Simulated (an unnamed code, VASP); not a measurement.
# Cross-check of H8C4SO2 (liquid sulfolane at 320 K) between VASP and the unnamed code

Aim: how closely do two programs agree when they are given the same cell, functional and k mesh? Of the first pair: The structure shown is the start of the unnamed-code relaxation below; VASP solves that cell, so the two are compared at the walk's first step.

Method: plane waves, with VASP 6.6.1 beside it; RPBE with D3(BJ), in the unnamed code.

## Step 1: Set-up

The cell holds 165 atoms: 22 O, 11 S, 44 C and 88 H. Its edges and angles: a = 12.032 Å, b = 12.032 Å, c = 12.032 Å, α = 90.0°, β = 90.0°, γ = 90.0°. As first built, before any earlier steps moved the atoms or strained the cell (in the runner's words): 11 sulfolane placed at random, at 1.26 g/cm^3; overlaps pushed apart, then 10 ps at 470 K with MMFF94 bonds, angles, torsions, charges and radii (Halgren, J. Comput. Chem. 17, 490 (1996)) in harmonic and 12-6 forms. Snapshot after 20 ps at 320 K and fixed volume.

## Step 2: unnamed code: relaxation, RPBE with D3(BJ)

The unnamed code runs on its default PAW (the set named soft_2) files.

The two programs are compared at the cell with which this relaxation starts, whose forces are those of its first step.

File input.yaml:

```yaml
crystal:
  lattice:
    - [12.03236, 0.0, 0.0]
    - [0.0, 12.03236, 0.0]
    - [0.0, 0.0, 12.03236]
  atoms:
    - { symbol: O, position: [0.93164, 0.51815, 0.70805] }
    - { symbol: S, position: [0.85005, 0.45339, 0.64878] }
    - { symbol: O, position: [0.8803, 0.35425, 0.59075] }
    - { symbol: C, position: [0.72926, 0.44027, 0.72853] }
    - { symbol: C, position: [0.63246, 0.49532, 0.66902] }
    - { symbol: C, position: [0.67166, 0.50452, 0.54621] }
    - { symbol: C, position: [0.78971, 0.5422, 0.54746] }
    - { symbol: H, position: [0.72332, 0.35113, 0.73742] }
    - { symbol: H, position: [0.75453, 0.47555, 0.81035] }
    - { symbol: H, position: [0.61961, 0.57842, 0.69854] }
    - { symbol: H, position: [0.55168, 0.45622, 0.69395] }
    - { symbol: H, position: [0.62379, 0.56082, 0.48523] }
    - { symbol: H, position: [0.6653, 0.42042, 0.51071] }
    - { symbol: H, position: [0.79796, 0.62567, 0.57994] }
    - { symbol: H, position: [0.82951, 0.53677, 0.46661] }
    - { symbol: O, position: [0.37113, 0.62321, 0.56747] }
    - { symbol: S, position: [0.33269, 0.50581, 0.56458] }
    - { symbol: O, position: [0.35488, 0.41532, 0.64534] }
    - { symbol: C, position: [0.18692, 0.505, 0.55553] }
    - { symbol: C, position: [0.15454, 0.42722, 0.46211] }
    - { symbol: C, position: [0.23658, 0.45586, 0.37346] }
    - { symbol: C, position: [0.34791, 0.45164, 0.43242] }
    - { symbol: H, position: [0.15281, 0.47106, 0.63006] }
    - { symbol: H, position: [0.15641, 0.58701, 0.54062] }
    - { symbol: H, position: [0.06857, 0.43566, 0.44111] }
    - { symbol: H, position: [0.15612, 0.34436, 0.49913] }
    - { symbol: H, position: [0.22905, 0.54335, 0.35918] }
    - { symbol: H, position: [0.22513, 0.40175, 0.29997] }
    - { symbol: H, position: [0.41724, 0.49348, 0.38001] }
    - { symbol: H, position: [0.37532, 0.36504, 0.44715] }
[... 129 atom lines left out ...]
    - { symbol: H, position: [0.8929, 0.00971, 0.43737] }
    - { symbol: H, position: [0.80825, 0.13271, 0.42642] }
    - { symbol: H, position: [0.04062, 0.09684, 0.3224] }
    - { symbol: H, position: [0.02282, 0.16787, 0.44761] }
    - { symbol: H, position: [0.0186, 0.27614, 0.25184] }
    - { symbol: H, position: [0.90014, 0.29279, 0.34586] }
kpoints:
  mp_grid: { grid: [1, 1, 1] }
hamiltonian:
  xc: rpbe
  dispersion: d3bj
scf:
  occupations: { method: fermi_dirac, width: 0.05 }
output:
  forces: true
relax:
  f_tol: 0.05
  max_steps: 200
  cell: {}
```

Launch:

```
$ dft run input.yaml --threads 4 --pin off --max-ram 8192MiB --backend cpu --events-out ev --progress --plain --runs-dir out
```

Numbers of over 12 decimals in the logs are rounded to 6 here.

The program printed:

```text
Engine: dft, x86_64-unknown-linux-gnu
Pseudopotentials: kind: paw
Pseudopotential: O, paw, valence charge 6, recommended cutoff 420 eV (normal), O.paw
Pseudopotential: S, paw, valence charge 6, recommended cutoff 420 eV (normal), S.paw
Pseudopotential: C, paw, valence charge 4, recommended cutoff 420 eV (normal), C.paw
Pseudopotential: H, paw, valence charge 1, recommended cutoff 420 eV (normal), H.paw
Functional definition: RPBE
  parameter kappa = 0.804
  parameter beta = 0.066725
  exchange = rpbe_x(kappa = kappa, mu = beta*pi^2/3)
  correlation = pbe_c(beta = beta)
Crystal: 165 atoms, lattice volume = 1742.017 Å³
Basis set: ecut = 420 eV, 34049 PW (Γ), exchange–correlation on 162×162×162 points (8 copies of the dense FFT grid, shifted against one another)
Bands: 396, of which v1, the nominal top of the filled ones, is band 231 counted from 1 (230 counted from 0)
Symmetry: 1 space group operations
Space group: P1 (ITA 1), of the structure as read, at distance tolerance 1.2e-4 Å
k-points: 1
Non-local potential: O, projectors of the file, l = 0: 2, l = 1: 2, l = 2: 1
Non-local potential: S, projectors of the file, l = 0: 2, l = 1: 2, l = 2: 2
Non-local potential: C, projectors of the file, l = 0: 2, l = 1: 2, l = 2: 1
Non-local potential: H, projectors of the file, l = 0: 2, l = 1: 1
PAW form: soft (Blöchl's): semilocal exchange-correlation on the pseudo side does not see the compensation charge
PAW frozen core: O, regenerated for the run's functional, and the local potential with it (the file was generated under x = pbe(κ = 0.804, μ = 0.219515), c = pbe(β = 0.066725))
PAW frozen core: S, regenerated for the run's functional, and the local potential with it (the file was generated under x = pbe(κ = 0.804, μ = 0.219515), c = pbe(β = 0.066725))
PAW frozen core: C, regenerated for the run's functional, and the local potential with it (the file was generated under x = pbe(κ = 0.804, μ = 0.219515), c = pbe(β = 0.066725))
PAW one-centre angular grid: O, 110 points (default); XC on 64 Gauss nodes
PAW one-centre angular grid: S, 110 points (default); XC on 64 Gauss nodes
PAW one-centre angular grid: C, 110 points (default); XC on 64 Gauss nodes
PAW one-centre angular grid: H, 110 points (default); XC on 64 Gauss nodes
Initial density: superposition of atomic densities (neutral atoms: chi_scale 0, normalization atom), corrected by the library's trained network
Initial wavefunctions: pseudopotential atomic-orbital guess
Functional: x = rpbe, c = pbe(β = 0.066725)
SCF iter   1: F=—  HF=-35014.258571 eV  |F-HF|=—  |Δ(HF+E_count)|=         —  Δρ=8.58e-3  dr2=1.45e0  ethr=1.77e-3  ⟨swp⟩=6.0  Hψ=1926  notcnv=0  defer=55
preconditioner: auto → Resta (q_TF=auto, 2.187 Å⁻¹)  ε∞=2.4  [insulator: Δε(μ)=5.611 eV  Ē_g=15.979 eV  σ=0.050 eV  W_gap=1.00  n_scr=304 (ndim 8)  ℏωp=19.1 eV  f_vac=0.230  D(μ)=0.00/eV (n_scr^D=0)  ε∞_Penn≈2.4]
SCF iter   2: F=—  HF=-35013.910216 eV  |F-HF|=—  |Δ(HF+E_count)|=   3.48e-1  Δρ=4.54e-3  dr2=2.47e-1  ethr=3.15e-4  ⟨swp⟩=4.0  Hψ=692  notcnv=0  defer=161
SCF iter   3: F=—  HF=-35013.900135 eV  |F-HF|=—  |Δ(HF+E_count)|=   1.01e-2  Δρ=1.83e-3  dr2=6.73e-2  ethr=5.35e-5  ⟨swp⟩=2.0  Hψ=470  notcnv=0  defer=161
SCF iter   4: F=—  HF=-35013.891348 eV  |F-HF|=—  |Δ(HF+E_count)|=   8.79e-3  Δρ=6.40e-4  dr2=7.47e-3  ethr=1.46e-5  ⟨swp⟩=2.0  Hψ=380  notcnv=0  defer=161
SCF iter   5: F=—  HF=-35013.887692 eV  |F-HF|=—  |Δ(HF+E_count)|=   3.66e-3  Δρ=2.14e-4  dr2=9.79e-4  ethr=1.62e-6  ⟨swp⟩=2.0  Hψ=464  notcnv=0  defer=161
SCF iter   6: F=—  HF=-35013.887033 eV  |F-HF|=—  |Δ(HF+E_count)|=   6.58e-4  Δρ=1.93e-4  dr2=5.95e-4  ethr=2.12e-7  ⟨swp⟩=2.0  Hψ=687  notcnv=0  defer=161
SCF iter   7: F=—  HF=-35013.886825 eV  |F-HF|=—  |Δ(HF+E_count)|=   2.08e-4  Δρ=3.55e-5  dr2=2.34e-5  ethr=1.29e-7  ⟨swp⟩=2.0  Hψ=465  notcnv=0  defer=161
SCF iter   8: F=—  HF=-35013.889774 eV  |F-HF|=—  |Δ(HF+E_count)|=   2.95e-3  Δρ=2.73e-5  dr2=1.26e-5  ethr=5.06e-9  ⟨swp⟩=2.0  Hψ=466  notcnv=0  defer=161
SCF iter   9: F=—  HF=-35013.889771 eV  |F-HF|=—  |Δ(HF+E_count)|=   3.10e-6  Δρ=6.76e-6  dr2=9.58e-7  ethr=2.73e-9  ⟨swp⟩=2.0  Hψ=465  notcnv=0  defer=161
SCF iter  10: F=—  HF=-35013.889771 eV  |F-HF|=—  |Δ(HF+E_count)|=   1.87e-7  Δρ=2.93e-6  dr2=1.43e-7  ethr=2.07e-10  ⟨swp⟩=2.0  Hψ=457  notcnv=0  defer=161
SCF iter  11: F=-35013.889771 eV  HF=-35013.889771 eV  |F-HF|=5.07e-8  |Δ(HF+E_count)|=   2.61e-8  Δρ=1.80e-6  dr2=5.29e-8  ethr=2.16e-11  ⟨swp⟩=4.0  Hψ=980  notcnv=0
SCF 1 converged in 11 iterations: F = -35013.889771 eV  dr2 = 5.29e-8
  greatest PAW one-centre occupation: 0.885 electrons in one spin orbital (limit 2), on the O atom at site 90 (counted from 0), in its partial waves of l = 0
[...]
- { symbol: H, position: [0.715767, 0.707335, 0.342824] }
    - { symbol: H, position: [0.735882, 0.811259, 0.231821] }
    - { symbol: O, position: [0.790870, 0.712120, 0.797401] }
    - { symbol: S, position: [0.850185, 0.824245, 0.802899] }
    - { symbol: O, position: [0.850440, 0.896510, 0.699017] }
    - { symbol: C, position: [0.802171, 0.896679, 0.925574] }
    - { symbol: C, position: [0.886328, 0.870410, 1.020008] }
    - { symbol: C, position: [1.002939, 0.879675, 0.964617] }
    - { symbol: C, position: [0.993187, 0.812360, 0.854418] }
    - { symbol: H, position: [0.805452, 0.986312, 0.902539] }
    - { symbol: H, position: [0.715563, 0.864314, 0.940815] }
    - { symbol: H, position: [0.867054, 0.784818, 0.054231] }
    - { symbol: H, position: [0.881869, 0.929497, 0.090105] }
    - { symbol: H, position: [0.066539, 0.846945, 1.021715] }
    - { symbol: H, position: [1.028986, 0.967690, 0.943639] }
    - { symbol: H, position: [1.002089, 0.722682, 0.869465] }
    - { symbol: H, position: [0.049625, 0.846015, 0.787141] }
    - { symbol: O, position: [0.172892, 1.013642, 0.752459] }
    - { symbol: S, position: [0.150219, 0.126361, 0.708931] }
    - { symbol: O, position: [0.183408, 0.156025, 0.590733] }
    - { symbol: C, position: [0.0044704, 0.150005, 0.729940] }
    - { symbol: C, position: [1.004161, 0.203866, 0.847253] }
    - { symbol: C, position: [0.106703, 0.290128, 0.849125] }
    - { symbol: C, position: [0.207827, 0.230178, 0.809567] }
    - { symbol: H, position: [0.981843, 0.209752, 0.662525] }
    - { symbol: H, position: [0.955248, 0.069387, 0.721667] }
    - { symbol: H, position: [1.011646, 0.140349, 0.915802] }
    - { symbol: H, position: [0.925242, 0.242750, 0.859347] }
    - { symbol: H, position: [0.123076, 0.325587, 0.933933] }
    - { symbol: H, position: [0.092104, 0.360093, 0.789769] }
    - { symbol: H, position: [0.244738, 0.181132, 0.878825] }
    - { symbol: H, position: [0.271508, 0.285005, 0.765225] }
    - { symbol: O, position: [0.587929, 0.990529, 0.798168] }
    - { symbol: S, position: [0.613639, 0.097667, 0.736738] }
    - { symbol: O, position: [0.694788, 0.180845, 0.788503] }
    - { symbol: C, position: [0.651922, 0.069661, 0.591589] }
    - { symbol: C, position: [0.539412, 0.062279, 0.527477] }
    - { symbol: C, position: [0.477268, 0.161706, 0.569445] }
    - { symbol: C, position: [0.482337, 0.158246, 0.700477] }
    - { symbol: H, position: [0.706409, 0.142335, 0.562042] }
    - { symbol: H, position: [0.697756, 0.993693, 0.596075] }
    - { symbol: H, position: [0.491902, -0.017881, 0.548632] }
    - { symbol: H, position: [0.551074, 0.067769, 0.434667] }
    - { symbol: H, position: [0.389738, 0.158412, 0.539932] }
    - { symbol: H, position: [0.520278, 0.240615, 0.537658] }
[...]
- { symbol: O, position: [0.343072, 0.547011, 0.044623] }
    - { symbol: S, position: [0.317449, 0.597030, 0.932313] }
    - { symbol: O, position: [0.228653, 0.540971, 0.861198] }
    - { symbol: C, position: [0.290613, 0.744408, 0.945369] }
    - { symbol: C, position: [0.395633, 0.810359, 0.899076] }
    - { symbol: C, position: [0.439345, 0.740950, 0.801865] }
    - { symbol: C, position: [0.444511, 0.621313, 0.850034] }
[...]
- { symbol: O, position: [0.934157, 0.800396, 0.360710] }
    - { symbol: S, position: [0.042931, 0.757199, 0.390240] }
    - { symbol: O, position: [0.056069, 0.637672, 0.372854] }
    - { symbol: C, position: [0.155248, 0.842972, 0.320185] }
    - { symbol: C, position: [0.206410, 0.917774, 0.414987] }
    - { symbol: C, position: [0.204447, 0.844462, 0.525226] }
    - { symbol: C, position: [0.083769, 0.792750, 0.535884] }
[...]
- { symbol: O, position: [0.073504, 0.439170, 0.133082] }
    - { symbol: S, position: [0.00760062, 0.533299, 0.098436] }
    - { symbol: O, position: [0.062751, 0.647075, 0.091774] }
    - { symbol: C, position: [0.933901, 0.495547, -0.031946] }
    - { symbol: C, position: [0.846519, 0.405615, 0.012166] }
    - { symbol: C, position: [0.791244, 0.458009, 0.114997] }
    - { symbol: C, position: [0.882105, 0.525870, 0.185073] }
[...]
- { symbol: O, position: [0.792945, 0.134708, 0.144621] }
    - { symbol: S, position: [0.799477, 0.163591, 0.266279] }
    - { symbol: O, position: [0.705581, 0.218303, 0.315514] }
    - { symbol: C, position: [0.827752, 0.040354, 0.352053] }
    - { symbol: C, position: [0.927919, 0.079367, 0.427043] }
    - { symbol: C, position: [1.005350, 0.155448, 0.349318] }
    - { symbol: C, position: [0.931214, 0.243181, 0.298205] }
    - { symbol: H, position: [0.751326, 0.012972, 0.397846] }
    - { symbol: H, position: [0.849403, 0.975599, 0.293235] }
    - { symbol: H, position: [0.968478, 0.00711166, 0.462726] }
    - { symbol: H, position: [0.900531, 0.128567, 0.498234] }
    - { symbol: H, position: [0.038597, 0.106032, 0.280836] }
    - { symbol: H, position: [0.076156, 0.195316, 0.397365] }
    - { symbol: H, position: [-0.037440, 0.285681, 0.219942] }
    - { symbol: H, position: [0.911977, 0.303951, 0.362671] }
```

Elapsed: 2.9 min, on 4 threads of AMD EPYC 9R45 (Zen 5), shared host; peak memory 2.3 GiB.

## Step 3: VASP: single point, RPBE with D3(BJ), start cell, pair 1

The same cell, functional, mesh and smearing now go to VASP, with its own data sets.

Lines of VASP's logs that name or quote its potential files are left out.

File INCAR:

```
SYSTEM = H8C4SO2
PREC = Accurate
ENCUT = 520
EDIFF = 1E-06
NELM = 120
ISMEAR = -1
SIGMA = 0.05
LREAL = Auto
ALGO = Normal
GGA = RP
IVDW = 12
NBANDS = 346
LORBIT = 11
LWAVE = .FALSE.
LCHARG = .FALSE.
ISIF = 2
LASPH = .TRUE.
GGA_COMPAT = .FALSE.
EFERMI = MIDGAP
```

File POSCAR:

```
H8C4SO2
1.0
   12.0323600000      0.0000000000      0.0000000000
    0.0000000000     12.0323600000      0.0000000000
    0.0000000000      0.0000000000     12.0323600000
O S C H
22 11 44 88
Direct
    0.9316376837      0.5181527148      0.7080489613
    0.8803011213      0.3542530310      0.5907486146
    0.3711325127      0.6232110741      0.5674697233
    0.3548763501      0.4153216825      0.6453430582
    0.5096589530      0.0686482120      0.2378502638
    0.3630376751      0.0418538009      0.0866829117
    0.5830693231      0.5513299137      0.2386065576
    0.5940314286      0.7072511128      0.1001632265
    0.7772623160      0.6929397059      0.7865788590
    0.8218504101      0.8701701079      0.6800660884
    0.1626779784      0.9799158270      0.7775033327
    0.2059861906      0.1357090380      0.6434564790
    0.5622172209      0.9492900811      0.7342034314
    0.6346385913      0.1378781885      0.7762816272
    0.3534884262      0.6186400673      0.1097290972
    0.2388808181      0.5552194250      0.9469131575
    0.9664687559      0.8234959725      0.3246578394
    0.0535638894      0.6478363347      0.3720716468
    0.1274812256      0.4699161262      0.1571678374
    0.0695707243      0.6776060557      0.1238161092
    0.9121818164      0.1584726521      0.1007034364
    0.7544239035      0.2457373283      0.2061108544
    0.8500493669      0.4533940141      0.6487837797
    0.3326861896      0.5058109963      0.5645775226
    0.4537513838      0.1028892088      0.1389419864
    0.5860197002      0.6684307983      0.2148290111
    0.8201716039      0.8065666253      0.7857810105
    0.1517324947      0.0984428657      0.7453317554
    0.5854296248      0.0588496355      0.6964219821
    0.3211838742      0.6277488373      0.9950832588
[... 129 atom lines left out ...]
    0.8929004784      0.0097071564      0.4373705574
    0.8082537424      0.1327087953      0.4264167628
    0.0406237845      0.0968388579      0.3223972687
    0.0228217906      0.1678723044      0.4476096127
    0.0185998424      0.2761386794      0.2518375448
    0.9001392910      0.2927937661      0.3458590002
```

File KPOINTS:

```
Automatic mesh
0
Gamma
1 1 1
0 0 0
```

Potentials, in the order of the species: O, S, C and H (PBE family, release 64).

Launch:

```
$ export OMP_NUM_THREADS=3
$ mpirun -np 1 vasp_gam
```

The program printed:

```text
[banner, memory and clock lines left out]
running    1 mpi-ranks, on    1 nodes
[...]
Offloading initialized ...    1 GPUs detected
[...]
|                                                                             |
|               ----> ADVICE to this user running VASP <----                  |
|                                                                             |
|     You enforced a specific xc type in the INCAR file but a different       |
|     [... a line on the potential file left out ...]
|     I HOPE YOU KNOW WHAT YOU ARE DOING!                                     |
|                                                                             |

 LDA part: xc-table for (Slater+PW92), standard interpolation
 POSCAR, INCAR and KPOINTS ok, starting setup
[...]
entering main loop
       N       E                     dE             d eps       ncg     rms          rms(c)
DAV:   1     0.359089196271E+04    0.35909E+04   -0.24403E+05   708   0.124E+03
DAV:   2    -0.573982407922E+03   -0.41649E+04   -0.39556E+04   862   0.295E+02
DAV:   3    -0.970410967085E+03   -0.39643E+03   -0.39284E+03   864   0.943E+01
DAV:   4    -0.979789099201E+03   -0.93781E+01   -0.93347E+01   888   0.160E+01
[...]
DAV:  19    -0.883430412717E+03    0.14765E-04   -0.98898E-06   776   0.124E-02    0.379E-03
DAV:  20    -0.883430411604E+03    0.11127E-05   -0.88075E-06   816   0.546E-03    0.292E-03
DAV:  21    -0.883430410992E+03    0.61152E-06   -0.55964E-07   544   0.174E-03
   1 F= -.91486027E+03 E0= -.91486027E+03  d E =0.000000E+00
```

From OUTCAR (step 3):

```text
  FREE ENERGIE OF THE ION-ELECTRON SYSTEM (eV)
  ---------------------------------------------------
  free  energy   TOTEN  =      -914.8602659229 eV

  energy  without entropy=     -914.8602659229  energy(sigma->0) =     -914.86026592
```

The run ends at a pressure of 2.39 GPa, with forces up to 4.4 eV/Å.

## Step 4: Comparison

Known differences besides the potentials themselves: the cutoff is 420 eV in the unnamed code and 520 eV in VASP (PREC = Accurate, projectors in real space); the unnamed code makes its cores anew for this functional, VASP keeps those of its PBE data sets. Total energies have different zeros and are not compared.

Forces on 9 of the 165 atoms, those with the largest forces and the largest differences (eV/Å; atoms numbered as in POSCAR):

| atom | unnamed code x, y, z | VASP x, y, z |
| --- | --- | --- |
| O2 | 0.608, -2.517, -0.537 | 0.495, -2.147, -0.316 |
| O13 | -0.381, -2.393, 0.649 | -0.286, -1.953, 0.504 |
| O17 | -2.324, 1.886, -1.323 | -1.930, 1.650, -1.117 |
| S23 | -0.051, 2.986, -1.180 | 0.222, 2.843, -1.227 |
| S26 | -2.042, -0.029, -2.377 | -2.011, -0.242, -2.492 |
| C41 | 3.105, -1.315, -2.912 | 3.108, -1.278, -2.830 |
| C50 | -2.837, -1.149, 1.458 | -2.807, -1.188, 1.387 |
| C53 | 2.909, -1.733, -1.263 | 2.846, -1.739, -1.290 |
| C60 | -0.941, 2.147, -2.239 | -0.941, 2.163, -2.244 |

The forces differ by 84 meV/Å r.m.s., which is 9.2 % of the r.m.s. force of 0.908 eV/Å (both taken over all components).

[end of part 1 of 2]

[Lines on the potential files, build, host, timing and source positions are cut from VASP's logs without a mark.]

[Logs are printed without paths, hosts, clocks, repeated set-up lines and the standing remarks that a program may print on its own settings, such as how far it seeks lower states.]

[Hosts, paths, dates, database ids (printed as entryN), source tags and the programs' standing remarks are cut or masked in the printed files.]

[VASP runs that did not converge can be left out without a line of their own.]

[The MMFF94 radii named for the starting cell were scaled by 0.96; in molecules described by MMFF94, hydrogen bound to N, O or S took a small fixed 12-6 site in their place.]
